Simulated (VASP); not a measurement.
Set up this calculation in VASP 6.6.1, as the native input.

- Task: single point
- Functional: PBE
- Dispersion: D3(BJ)
- Potentials or basis: VASP PAW PBE potentials, release 64 (Ba_sv, Hg)
- Cutoff: 520 eV
- k mesh: 10 × 10 × 1
- Occupations: gaussian, width 0.1 eV
- Spin: no spin polarisation
- Dipole correction: yes
- Further INCAR settings: ALGO = Fast; EDIFF = 1e-07; NBANDS = 23

The structure of Ba2Hg lies in POSCAR:

```
Ba2Hg
1.0
    4.1289184010      0.0000000000      0.0000000000
    0.0000000000      4.1289184010      0.0000000000
    0.0000000000      0.0000000000     33.8109095800
Ba Hg
2 1
Direct
    0.0000000000      0.0000000000      0.4417434984
    0.0000000000      0.0000000000      0.5582565016
    0.5000000000      0.5000000000      0.5000000000
```

The input as run:

INCAR

```
SYSTEM = Ba2Hg
ALGO     = Fast           ! electronic algorithm
DIPOL    = 0.5 0.5 0.500
EDIFF    = 1E-7           ! SCF threshold, eV
ENCUT    = 520            ! plane-wave cutoff, eV
GGA      = PE             ! functional
IDIPOL   = 3            
ISIF     = 2              ! what is computed and relaxed
ISMEAR   = 0              ! smearing method
IVDW     = 12             ! dispersion correction
LASPH    = .TRUE.         ! aspherical terms in the spheres
LCHARG   = .FALSE.        ! write CHGCAR
LDIPOL   = .TRUE.       
LREAL    = .FALSE.        ! projectors in reciprocal space
LWAVE    = .FALSE.        ! write WAVECAR
NBANDS   = 23             ! bands
NELM     = 60             ! most SCF steps
PREC     = Accurate       ! precision mode
SIGMA    = 0.1            ! smearing width, eV
```

KPOINTS

```
k-points
0
G
  10 10 1
  0 0 0
```

Potentials or basis: VASP PAW PBE potentials, release 64 (Ba_sv, Hg).

Run with:

```sh
$ cat potpaw_PBE.64/Ba_sv/POTCAR potpaw_PBE.64/Hg/POTCAR > POTCAR
$ mpirun -np 1 vasp_std > vasp.out
```

It gave:

```json
{
  "Largest force": "0.052 eV/Å",
  "Band gap on the k mesh": "none (metal or under the smearing width)",
  "Dispersion energy per atom": "-0.195 eV"
}
```

Wall time 8.4 min on 1 thread of Intel(R) Xeon(R) Platinum 8488C (Sapphire Rapids), on a shared host, peak memory 0.74 GiB.
